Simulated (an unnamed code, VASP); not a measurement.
## HfS2 in two plane-wave programs

Wanted: the spread between two codes on one cell, functional and k mesh. Of the first pair: The structure shown is the start of the unnamed-code relaxation below; VASP solves that cell, so the two are compared at the walk's first step.

Program: the unnamed code. Level of theory: plane waves, with VASP 6.6.1 beside it; PBE, spin-orbit coupling. Results are calculated unless marked as measured.

## Step 1: The structure

It takes space group P-3m1 (No. 164, trigonal). Conventional cell: a = 3.631 Å, b = 3.631 Å, c = 6.821 Å, α = 90.00°, β = 90.00°, γ = 120.00°. Nearest to Hf lie 6 S at 2.54 Å. S has 3 Hf at 2.54 Å nearest. Farther neighbours and most contacts between anions are not listed.

## Step 2: unnamed code: relaxation, PBE, spin-orbit coupling

The unnamed code runs on its PAW fully relativistic soft_1 files.

The two programs are compared at the cell with which this relaxation starts, whose forces are those of its first step.

The input, input.yaml:

```yaml
crystal:
  lattice:
    - [3.631259426, 0.0, 0.0]
    - [-1.815629713, 3.1447629107, 0.0]
    - [0.0, 0.0, 6.8208622983]
  atoms:
    - { symbol: Hf, position: [0.0, 0.0, 0.0] }
    - { symbol: S, position: [0.6666666667, 0.3333333333, 0.7890036986] }
    - { symbol: S, position: [0.3333333333, 0.6666666667, 0.2109963014] }
kpoints:
  mp_grid: { grid: [9, 9, 4] }
hamiltonian:
  xc: pbe
  pseudopotentials: { kind: paw_fr, paw: { folder: soft_1 } }
scf:
  occupations: { method: fixed }
output:
  forces: true
  stress: true
  eigenvalues: true
basis:
  ecutwfc: 600.0
magnetization:
  noncollinear: true
  spin_orbit: true
relax:
  adjacent_minimum: "off"
  f_tol: 0.001
  max_steps: 60
  cell: { stress_tol: 0.01, fix: [volume] }
```

Run with:

```sh
$ dft run input.yaml --threads 4 --pin off --max-ram 15360MiB --backend cpu --events-out ev --progress --plain --runs-dir out
```

Numbers of over 12 decimals in the logs are rounded to 6 here.

What it wrote:

```text
Engine: dft, x86_64-unknown-linux-gnu
Pseudopotentials: kind: paw_fr
Pseudopotential: Hf, paw, valence charge 26, recommended cutoff 420 eV (normal), soft_1/Hf.paw
Pseudopotential: S, paw, valence charge 6, recommended cutoff 420 eV (normal), soft_1/S.paw
Functional definition: PBE
  parameter kappa = 0.804
  parameter beta = 0.066725
  exchange = pbe_x(kappa = kappa, mu = beta*pi^2/3)
  correlation = pbe_c(beta = beta)
non-collinear run that drives no moment, with spin-orbit: no starting moment large enough to seed its density (crystal.atoms[].spin), no starting occupations that ask for one, no magnetisation constraint and no magnetic field, so the semilocal B_xc is pinned to zero
Crystal: 3 atoms, lattice volume = 77.890 Å³
Basis set: ecut = 600 eV, 2637 PW (Γ), exchange–correlation on 60×60×120 points (8 copies of the dense FFT grid, shifted against one another)
Bands: 46, of which v1, the nominal top of the filled ones, is band 38 counted from 1 (37 counted from 0)
Symmetry: 12 space group operations + 12 with time reversal
Magnetic group: BNS 164.86 (UNI 1316), of the structure as read, at distance tolerance 4.3e-5 Å
k-points: 43 of 324
Projection manifold: j_resolved (fully-relativistic pseudo-atomic orbitals)
Non-local potential: Hf, projectors of the file, resolved by j, l = 0: 3, l = 1: 4, l = 2: 4, l = 3: 6
Non-local potential: S, projectors of the file, resolved by j, l = 0: 2, l = 1: 4, l = 2: 2
PAW form: soft (Blöchl's): semilocal exchange-correlation on the pseudo side does not see the compensation charge
PAW one-centre angular grid: Hf, 590 points (default); XC on 96 Gauss nodes
PAW one-centre angular grid: S, 110 points (default); XC on 64 Gauss nodes
Initial density: superposition of atomic densities (chi_scale 0.1, normalization cell, long waves kept (reshape's long-wave potential 0.17 eV rms))
Initial wavefunctions: pseudopotential atomic-orbital guess
Functional: x = pbe(κ = 0.804, μ = 0.219515), c = pbe(β = 0.066725)
SCF iter   1: F=—  HF=-17551.271732 eV  |F-HF|=—  |Δ(HF+E_count)|=         —  Δρ=5.54e-2  dr2=7.21e0  dr2_m=0.00e0 (ungated)  ethr=3.10e-3  |M|=0.00e0 ∫|m|=0.00e0 μB  |m|>n=0.0e0 m-floor=0.0e0 τ_xc=0.0e0  β_m=0.30  ⟨swp⟩=5.0  Hψ=4288  notcnv=0  defer=166
preconditioner: auto → Resta (q_TF=auto, 2.421 Å⁻¹)  ε∞=4.5  [insulator: Δε(μ)=0.799 eV  Ē_g=12.349 eV  n_scr=22 (ndim 8)  ℏωp=23.0 eV  f_vac=0.183  ε∞_Penn≈4.5]
spin=Noncollinear: Resta preconditioning applied to the charge; magnetization (m_x, m_y, m_z) channels mix plain (no charge-response kernel on spin).
SCF iter   2: F=—  HF=-17550.167819 eV  |F-HF|=—  |Δ(HF+E_count)|=    1.10e0  Δρ=3.12e-2  dr2=1.92e0  dr2_m=0.00e0 (ungated)  ethr=3.10e-3  |M|=0.00e0 ∫|m|=0.00e0 μB  |m|>n=0.0e0 m-floor=0.0e0 τ_xc=0.0e0  β_m=0.43  ⟨swp⟩=4.0  Hψ=2200  notcnv=0  defer=156
SCF iter   3: F=—  HF=-17549.738126 eV  |F-HF|=—  |Δ(HF+E_count)|=   4.30e-1  Δρ=1.26e-2  dr2=1.98e-1  dr2_m=0.00e0 (ungated)  ethr=3.10e-3  |M|=0.00e0 ∫|m|=0.00e0 μB  |m|>n=0.0e0 m-floor=0.0e0 τ_xc=0.0e0  β_m=0.50  ⟨swp⟩=2.9  Hψ=1373  notcnv=0  defer=164
SCF iter   4: F=—  HF=-17549.703491 eV  |F-HF|=—  |Δ(HF+E_count)|=   3.46e-2  Δρ=5.48e-3  dr2=2.82e-2  dr2_m=0.00e0 (ungated)  ethr=5.21e-4  |M|=0.00e0 ∫|m|=0.00e0 μB  |m|>n=0.0e0 m-floor=0.0e0 τ_xc=0.0e0  β_m=0.56  ⟨swp⟩=3.5  Hψ=2147  notcnv=0  defer=172
SCF iter   5: F=—  HF=-17549.704199 eV  |F-HF|=—  |Δ(HF+E_count)|=   7.08e-4  Δρ=1.97e-3  dr2=4.56e-3  dr2_m=0.00e0 (ungated)  ethr=7.42e-5  |M|=0.00e0 ∫|m|=0.00e0 μB  |m|>n=0.0e0 m-floor=0.0e0 τ_xc=0.0e0  β_m=0.70  ⟨swp⟩=2.0  Hψ=1684  notcnv=0  defer=172
SCF iter   6: F=—  HF=-17549.706014 eV  |F-HF|=—  |Δ(HF+E_count)|=   1.82e-3  Δρ=6.44e-4  dr2=4.95e-4  dr2_m=0.00e0 (ungated)  ethr=1.20e-5  |M|=0.00e0 ∫|m|=0.00e0 μB  |m|>n=0.0e0 m-floor=0.0e0 τ_xc=0.0e0  β_m=0.85  ⟨swp⟩=2.0  Hψ=1551  notcnv=0  defer=172
SCF iter   7: F=—  HF=-17549.706619 eV  |F-HF|=—  |Δ(HF+E_count)|=   6.04e-4  Δρ=1.74e-4  dr2=5.87e-5  dr2_m=0.00e0 (ungated)  ethr=1.30e-6  |M|=0.00e0 ∫|m|=0.00e0 μB  |m|>n=0.0e0 m-floor=0.0e0 τ_xc=0.0e0  β_m=0.93  ⟨swp⟩=2.8  Hψ=1829  notcnv=0  defer=172
SCF iter   8: F=—  HF=-17549.706758 eV  |F-HF|=—  |Δ(HF+E_count)|=   1.40e-4  Δρ=3.60e-5  dr2=1.43e-6  dr2_m=0.00e0 (ungated)  ethr=1.54e-7  |M|=0.00e0 ∫|m|=0.00e0 μB  |m|>n=0.0e0 m-floor=0.0e0 τ_xc=0.0e0  β_m=0.96  ⟨swp⟩=2.2  Hψ=1655  notcnv=0  defer=168
SCF iter   9: F=-17549.706762 eV  HF=-17549.706761 eV  |F-HF|=2.40e-7  |Δ(HF+E_count)|=   3.01e-6  Δρ=1.08e-5  dr2=9.50e-8  dr2_m=0.00e0 (ungated)  ethr=2.63e-10  |M|=0.00e0 ∫|m|=0.00e0 μB  |m|>n=0.0e0 m-floor=0.0e0 τ_xc=0.0e0  ⟨swp⟩=14.1  Hψ=6653  notcnv=0
SCF 1 converged in 9 iterations: F = -17549.706762 eV  dr2 = 9.50e-8
  greatest PAW one-centre occupation: 0.999 electrons in one spin orbital (limit 2), on the Hf atom at site 0 (counted from 0), in its partial waves of l = 0
[...]
SCF iter   3: F=—  HF=-17549.711225 eV  |F-HF|=—  |Δ(HF+E_count)|=   3.54e-9  Δρ=7.80e-6  dr2=5.79e-8  dr2_m=0.00e0 (ungated)  ethr=1.45e-9  |M|=0.00e0 ∫|m|=0.00e0 μB  |m|>n=0.0e0 m-floor=0.0e0 τ_xc=0.0e0  β_m=0.71  ⟨swp⟩=2.0  Hψ=1197  notcnv=0  defer=98
[...]
eigensolver tolerance schedule: the retry pair's looser diagonalisation over-reported the residual by 16745.08 of it (diagonalisation noise at an unbounded share of the residual, at the tolerance the schedule requests for it); recorded, not acted on — ethr = c·dr2/N_el stays at c = 1.0e-1
preconditioner: auto → Resta (q_TF=auto, 2.421 Å⁻¹)  ε∞=4.9  [insulator: Δε(μ)=1.197 eV  Ē_g=11.644 eV  n_scr=22 (ndim 8)  ℏωp=23.0 eV  f_vac=0.207  ε∞_Penn≈4.9]
spin=Noncollinear: Resta preconditioning applied to the charge; magnetization (m_x, m_y, m_z) channels mix plain (no charge-response kernel on spin).
SCF iter   2: F=—  HF=-17549.711199 eV  |F-HF|=—  |Δ(HF+E_count)|=   1.13e-4  Δρ=2.64e-5  dr2=1.08e-8  dr2_m=0.00e0 (ungated)  ethr=7.97e-11  |M|=0.00e0 ∫|m|=0.00e0 μB  |m|>n=0.0e0 m-floor=0.0e0 τ_xc=0.0e0  β_m=0.42  ⟨swp⟩=4.1  Hψ=2717  notcnv=0  defer=170
SCF iter   3: F=—  HF=-17549.711216 eV  |F-HF|=—  |Δ(HF+E_count)|=   1.74e-5  Δρ=1.55e-5  dr2=3.71e-9  dr2_m=0.00e0 (ungated)  ethr=2.85e-11  |M|=0.00e0 ∫|m|=0.00e0 μB  |m|>n=0.0e0 m-floor=0.0e0 τ_xc=0.0e0  β_m=0.70  ⟨swp⟩=2.0  Hψ=1137  notcnv=0  defer=170
SCF iter   4: F=—  HF=-17549.711226 eV  |F-HF|=—  |Δ(HF+E_count)|=   9.20e-6  Δρ=4.86e-7  dr2=5.12e-10  dr2_m=0.00e0 (ungated)  ethr=9.77e-12  |M|=0.00e0 ∫|m|=0.00e0 μB  |m|>n=0.0e0 m-floor=0.0e0 τ_xc=0.0e0  β_m=0.63  ⟨swp⟩=2.4  Hψ=1533  notcnv=0  defer=170
SCF iter   5: F=—  HF=-17549.711226 eV  |F-HF|=—  |Δ(HF+E_count)|=   2.42e-9  Δρ=5.37e-7  dr2=4.43e-10  dr2_m=0.00e0 (ungated)  ethr=1.35e-12  |M|=0.00e0 ∫|m|=0.00e0 μB  |m|>n=0.0e0 m-floor=0.0e0 τ_xc=0.0e0  β_m=0.66  ⟨swp⟩=2.0  Hψ=1386  notcnv=0  defer=170
SCF iter   6: F=—  HF=-17549.711226 eV  |F-HF|=—  |Δ(HF+E_count)|=   4.08e-9  Δρ=1.60e-7  dr2=3.33e-11  dr2_m=0.00e0 (ungated)  ethr=1.17e-12  |M|=0.00e0 ∫|m|=0.00e0 μB  |m|>n=0.0e0 m-floor=0.0e0 τ_xc=0.0e0  β_m=0.83  ⟨swp⟩=2.0  Hψ=1198  notcnv=0  defer=170
SCF iter   7: F=-17549.711226 eV  HF=-17549.711226 eV  |F-HF|=7.28e-12  |Δ(HF+E_count)|=  1.20e-10  Δρ=3.00e-8  dr2=5.70e-13  dr2_m=0.00e0 (ungated)  ethr=1.00e-12  |M|=0.00e0 ∫|m|=0.00e0 μB  |m|>n=0.0e0 m-floor=0.0e0 τ_xc=0.0e0  ⟨swp⟩=15.6  Hψ=6432  notcnv=0
SCF 5 converged in 7 iterations: F = -17549.711226 eV  dr2 = 5.70e-13
relax step   5: F+E_penalty+E_count = -17549.71122561 eV  Δ(F+E_penalty+E_count) = -9.860e-7 eV  max|allowed force component| = 6.974e-5 eV/Å  Δτ_max = 0.0000 Å  P = +0.041 GPa  Ω = 77.890 Å³  fix = [volume]  reactions: volume +0.041 GPa  stress off target by 3.24e-3 GPa on what of the cell is left free  SCF on the basis re-selected at this cell (its energy is not comparable with the rows above)  (7 SCF iters)
basis re-selected at this cell: Δ(F+E_penalty+E_count) = -9.860e-7 eV, ΔP = -0.000 GPa vs the last step (what re-selecting the basis moved, of the pressure what is left beyond the Pulay correction that the steps carried, after the strain that the cell walked since its last selection, with what the two solves' SCF thresholds leave and, on support functions, any second-order correction that the steps lacked; it is no measure of the basis error at this ecutwfc). The dense FFT grid was sized anew with the basis: this SCF ran on 30×30×54 points, the steps before it on 30×30×60, so part of this shift can come from that change (see relax.cell in the input reference). [rest of the remark cut]
SCF converged after 7 iterations
Magnetization: |M| = 0.0000 μB,  M = (+0.0000, +0.0000, +0.0000) μB
Absolute magnetization: 0.0000 μB (∫|m|)
  site 0: m = (+0.0000, +0.0000, +0.0000) μB, |m| = 0.0000 μB  (R = 1.05 Å)
  site 1: m = (+0.0000, +0.0000, +0.0000) μB, |m| = 0.0000 μB  (R = 1.05 Å)
  site 2: m = (+0.0000, +0.0000, +0.0000) μB, |m| = 0.0000 μB  (R = 1.05 Å)
Free energy (F): -17549.711226 eV
Harris-Foulkes:  -17549.711226 eV  (|F-HF|=7.28e-12)
Internal energy: -17549.711226 eV  (E = F + TS)
E sigma→0 (E₀):  -17549.711226 eV
Fermi energy:    6.345181 eV
--- Per-component energies (eV) ---
  E_band       = -310.298565
  E_kinetic    = 613.019821
  E_local      = -10729.428775  (includes V_loc(G=0)·N_el)
  E_nonlocal   = 137.198749
  E_hartree    = 5088.212424
  E_xc         = -442.496782
  E_vxc        = -417.748577  (∫ρ·V_xc dr)
  E_paw        = -8938.973518  (= ΣΔE_a)
  E_vpaw       = -89.764645  (= ΣTr[D̂ρ^β])
  E_aug_tail   = 0.000020  (compensation charges beyond the density's cutoff)
  E_ewald      = -3277.243166
  E_smearing   = -0.000000  (= −TS)
  E_closure    = 0.000000  (closes the sum)
  Σ components = -17549.711226   (vs F -17549.711226, Δ=0.00e0)
--- Forces (eV/Å), atoms counted from 1 ---
  atom   1  Hf    -0.00000000     0.00000000     0.00000000
  atom   2  S      0.00000000     0.00000000    -0.00006974
  atom   3  S     -0.00000000    -0.00000000     0.00006974
  max |Σ_I F_I| component: 9.25e-18 eV/Å
--- Stress (GPa, compression-positive) ---
        0.042491      -0.000000      -0.000000
       -0.000000       0.042491       0.000000
       -0.000000       0.000000       0.037637
  P = ⅓ Tr σ = 0.0409 GPa (0.409 kbar)
--- Band table (eV; the first three rows and the last of 43) ---
  k-point 0: bands = [... 34 lower, 6.2180, 6.2180, 6.3452, 6.3452, 8.3145, 8.3145, 8.3555, 8.3555, ... 4 higher]
  k-point 1: bands = [... 34 lower, 6.2003, 6.2003, 6.3343, 6.3343, 8.3190, 8.3190, 8.3518, 8.3518, ... 4 higher]
  k-point 2: bands = [... 34 lower, 6.1878, 6.1878, 6.3235, 6.3235, 8.3198, 8.3198, 8.3481, 8.3481, ... 4 higher]
  k-point 42: bands = [... 34 lower, 4.4963, 4.4963, 4.5212, 4.5212, 9.0789, 9.0789, 9.7088, 9.7088, ... 4 higher]
--- Relaxed structure (4 steps of the walk, 4 accepted, 1 SCFs on fresh bases) ---
  F+E_penalty+E_count = -17549.71122561 eV   max|allowed force component| = 6.974e-5 eV/Å   (the final SCF, on the basis selected at the relaxed cell)
  cell:  # Å, volume = 77.8905 Å³
    - [3.648579, 0, -1.275830371879609e-18]
    - [-1.824289, 3.159762, 6.379151859398056e-19]
    - [-2.396486249425939e-18, 0, 6.756260]
  atoms:
    - { symbol: Hf, position: [0, 0, 0] }
    - { symbol: S, position: [0.666667, 0.333333, 0.785864] }
    - { symbol: S, position: [0.333333, 0.666667, 0.214136] }
```

Run time: 31 s. Hardware: 4 threads of AMD EPYC 9R14 (Zen 4), shared host; peak memory 1 GiB.

In the SCF lines HF is the Harris–Foulkes energy and dr2 the Hartree energy of the density residual, in eV; the loop may stop once dr2 is under the threshold and the program's other checks hold. Hψ counts applications of the Hamiltonian.

(Part 1 of 3 ends here.)

[Lines on the potential files, build, host, timing and source positions are cut from VASP's logs without a mark.]

[Logs are printed without paths, hosts, clocks, repeated set-up lines and the standing remarks that a program may print on its own settings, such as how far it seeks lower states.]

[Hosts, paths, dates, database ids (printed as entryN), source tags and the programs' standing remarks are cut or masked in the printed files.]

[VASP runs that did not converge can be left out without a line of their own.]
